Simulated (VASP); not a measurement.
# B2W (P6_3/mmc) in VASP: a series of runs, part 2 of 2

VASP 6.6.1. Earlier steps stand in the parts before.

## (3) Single point, r2SCAN

This run uses another cell than the first one, of 9.13 Å³/atom.

Input file POSCAR:

```
B2W
1.0
    3.0077483264      0.0000000000      0.0000000000
   -1.5038741632      2.6047864588      0.0000000000
    0.0000000000      0.0000000000     13.9851777786
B W
8 4
Direct
    0.3333333333      0.6666666667      0.9768614299
    0.6666666667      0.3333333333      0.4768614299
    0.3333333333      0.6666666667      0.5231385701
    0.6666666667      0.3333333333      0.0231385701
    0.3333333333      0.6666666667      0.7500000000
    0.6666666667      0.3333333333      0.2500000000
    0.0000000000      0.0000000000      0.2500000000
    0.0000000000      0.0000000000      0.7500000000
    0.3333333333      0.6666666667      0.1353530661
    0.6666666667      0.3333333333      0.6353530661
    0.3333333333      0.6666666667      0.3646469339
    0.6666666667      0.3333333333      0.8646469339
```

Input file INCAR.step1:

```
SYSTEM = B2W
PREC     = Accurate       ! precision mode
ENCUT    = 550            ! plane-wave cutoff, eV
ISMEAR   = 0              ! smearing method
SIGMA    = 0.1            ! smearing width, eV
LREAL    = .FALSE.        ! projectors in reciprocal space
LASPH    = .TRUE.         ! aspherical terms in the spheres
NELM     = 120            ! most SCF steps
NBANDS   = 52             ! bands
GGA      = PE             ! functional
ALGO     = Normal         ! electronic algorithm
EDIFF    = 1E-5           ! SCF threshold, eV
LWAVE    = .TRUE.         ! write WAVECAR
LCHARG   = .FALSE.        ! write CHGCAR
GGA_COMPAT= .FALSE.
```

Input file INCAR.step2:

```
SYSTEM = B2W
PREC     = Accurate       ! precision mode
ENCUT    = 550            ! plane-wave cutoff, eV
EDIFF    = 1E-6           ! SCF threshold, eV
ISMEAR   = 0              ! smearing method
SIGMA    = 0.1            ! smearing width, eV
LREAL    = .FALSE.        ! projectors in reciprocal space
LASPH    = .TRUE.         ! aspherical terms in the spheres
NELM     = 120            ! most SCF steps
ALGO     = Normal         ! electronic algorithm
ISIF     = 2              ! what is computed and relaxed
LWAVE    = .FALSE.        ! write WAVECAR
LCHARG   = .TRUE.         ! write CHGCAR
METAGGA  = R2SCAN         ! meta-GGA
LMIXTAU  = .TRUE.       
LELF     = .TRUE.         ! ELF
LVHAR    = .TRUE.       
NBANDS   = 52             ! bands
ISTART   = 1            
GGA_COMPAT= .FALSE.
```

Input file KPOINTS:

```
regular mesh
0
G
  9 9 2
  0 0 0
```

Potentials or basis: VASP PAW PBE potentials, release 64 (B, W_sv).

Launch:

```bash
> cat potpaw_PBE.64/B/POTCAR potpaw_PBE.64/W_sv/POTCAR > POTCAR
> cp INCAR.step1 INCAR
> mpirun -np 1 vasp_std > vasp.out
> cp INCAR.step2 INCAR
> mpirun -np 1 vasp_std > vasp.out
```

OUTCAR:

```text
SYSTEM = B2W
   PREC = Accurate
   ENCUT = 550
   EDIFF = 1E-6
   ISMEAR = 0
   LREAL = .FALSE.
   LASPH = .TRUE.
   NELM = 120
   ISIF = 2
   METAGGA = R2SCAN
   ISTART = 1

 ion  position               nearest neighbor table
   1  0.333  0.667  0.977-   4 1.85   4 1.85   4 1.85   9 2.22  12 2.34  12 2.34  12 2.34
   2  0.667  0.333  0.477-   3 1.85   3 1.85   3 1.85  10 2.22  11 2.34  11 2.34  11 2.34
   3  0.333  0.667  0.523-   2 1.85   2 1.85   2 1.85  11 2.22  10 2.34  10 2.34  10 2.34
   4  0.667  0.333  0.023-   1 1.85   1 1.85   1 1.85  12 2.22   9 2.34   9 2.34   9 2.34
   5  0.333  0.667  0.750-   8 1.74   8 1.74   8 1.74  10 2.36  12 2.36  10 2.36  12 2.36  12 2.36
                            10 2.36
   6  0.667  0.333  0.250-   7 1.74   7 1.74   7 1.74  11 2.36   9 2.36  11 2.36   9 2.36  11 2.36
                             9 2.36
   7  0.000  0.000  0.250-   6 1.74   6 1.74   6 1.74  11 2.36   9 2.36   9 2.36  11 2.36   9 2.36
                            11 2.36
   8  0.000  0.000  0.750-   5 1.74   5 1.74   5 1.74  12 2.36  10 2.36  12 2.36  10 2.36  12 2.36
                            10 2.36
[... 1542 lines left out ...]
------------------------ aborting loop because EDIFF is reached ----------------------------------------

  FORCE on cell =-STRESS in cart. coord.  units (eV):
  Direction    XX          YY          ZZ          XY          YZ          ZX
  --------------------------------------------------------------------------------------
  -------------------------------------------------------------------------------------
  Total        0.5881308      0.5881308      0.4924418      0.0000000     -0.0000000      0.0000000
  in kB        8.6000885      8.6000885      7.2008516      0.0000000     -0.0000000      0.0000000
  external PRESSURE =       8.1336762 kB  Pullay stress =       0.0000000 kB

 VOLUME and BASIS-vectors are now :
 -----------------------------------------------------------------------------
  energy-cutoff  :      550.00
  volume of cell :      109.57
      direct lattice vectors                 reciprocal lattice vectors
     3.007748326  0.000000000  0.000000000     0.332474626  0.191954315  0.000000000
    -1.503874163  2.604786459  0.000000000     0.000000000  0.383908630  0.000000000
     0.000000000  0.000000000 13.985177779     0.000000000  0.000000000  0.071504275

 POSITION                                       TOTAL-FORCE (eV/Angst)
 -----------------------------------------------------------------------------------
     -0.00000      1.73652     13.66158         0.000000     -0.000000      0.019033
      1.50387      0.86826      6.66899        -0.000000     -0.000000      0.019033
     -0.00000      1.73652      7.31619        -0.000000      0.000000     -0.019033
      1.50387      0.86826      0.32360         0.000000     -0.000000     -0.019033
     -0.00000      1.73652     10.48888         0.000000     -0.000000      0.000000
      1.50387      0.86826      3.49629        -0.000000     -0.000000      0.000000
      0.00000      0.00000      3.49629        -0.000000      0.000000      0.000000
      0.00000      0.00000     10.48888        -0.000000     -0.000000      0.000000
     -0.00000      1.73652      1.89294         0.000000     -0.000000     -0.026932
      1.50387      0.86826      8.88553        -0.000000      0.000000     -0.026932
     -0.00000      1.73652      5.09965         0.000000     -0.000000      0.026932
      1.50387      0.86826     12.09224        -0.000000      0.000000      0.026932
 -----------------------------------------------------------------------------------
    total drift:                                0.000000     -0.000000      0.000000

  FREE ENERGIE OF THE ION-ELECTRON SYSTEM (eV)
  ---------------------------------------------------
  free  energy   TOTEN  =      -268.0473657006 eV

  energy  without entropy=     -268.0389548716  energy(sigma->0) =     -268.04316029
```

OSZICAR.step1:

```text
N       E                     dE             d eps       ncg     rms          rms(c)
DAV:   1     0.926592560336E+03    0.92659E+03   -0.44808E+04  2520   0.176E+03
DAV:   2    -0.522291793012E+02   -0.97882E+03   -0.94079E+03  2552   0.537E+02
DAV:   3    -0.120811767044E+03   -0.68583E+02   -0.65664E+02  3068   0.132E+02
DAV:   4    -0.122759728194E+03   -0.19480E+01   -0.18997E+01  3080   0.196E+01
DAV:   5    -0.122802410794E+03   -0.42683E-01   -0.42464E-01  3120   0.258E+00    0.620E+01
DAV:   6    -0.109502445143E+03    0.13300E+02   -0.58852E+01  2944   0.334E+01    0.173E+01
DAV:   7    -0.109480310725E+03    0.22134E-01   -0.32321E+00  2964   0.714E+00    0.844E+00
DAV:   8    -0.109419743658E+03    0.60567E-01   -0.18912E-01  3028   0.216E+00    0.901E-01
DAV:   9    -0.109417738159E+03    0.20055E-02   -0.21111E-02  3056   0.871E-01    0.180E-01
DAV:  10    -0.109417900940E+03   -0.16278E-03   -0.28969E-03  3072   0.269E-01    0.840E-02
DAV:  11    -0.109417862812E+03    0.38127E-04   -0.55822E-04  3112   0.135E-01    0.346E-02
DAV:  12    -0.109417869517E+03   -0.67052E-05   -0.60534E-05  2432   0.378E-02
   1 F= -.10941787E+03 E0= -.10941288E+03  d E =-.998770E-02
```

Wall time 15 min (1 thread of Oxide Virtual Turin-like, shared host); peak memory 0.28 GiB.

Results:

* Free energy: -268.0474 eV
* Pressure: 0.8 GPa
* Largest force: 0.027 eV/Å
* Band gap on the k mesh: zero (bands 40 and 41 overlap by 2.34 eV)

Forces in eV/Å, atoms in the order of the input:
```
B    0.000  0.000  0.019
B    0.000  0.000  0.019
B    0.000  0.000 -0.019
B    0.000  0.000 -0.019
B    0.000  0.000  0.000
B    0.000  0.000  0.000
B    0.000  0.000  0.000
B    0.000  0.000  0.000
W    0.000  0.000 -0.027
W    0.000  0.000 -0.027
W    0.000  0.000  0.027
W    0.000  0.000  0.027
```

Stress tensor (GPa, compression positive):
```
0.86 0.00 0.00
0.00 0.86 0.00
0.00 0.00 0.72
```

Caveat: the PAW data sets were made with another functional, which shifts forces and pressure a little; spin-orbit coupling is left out, which moves the levels of the heavy elements.
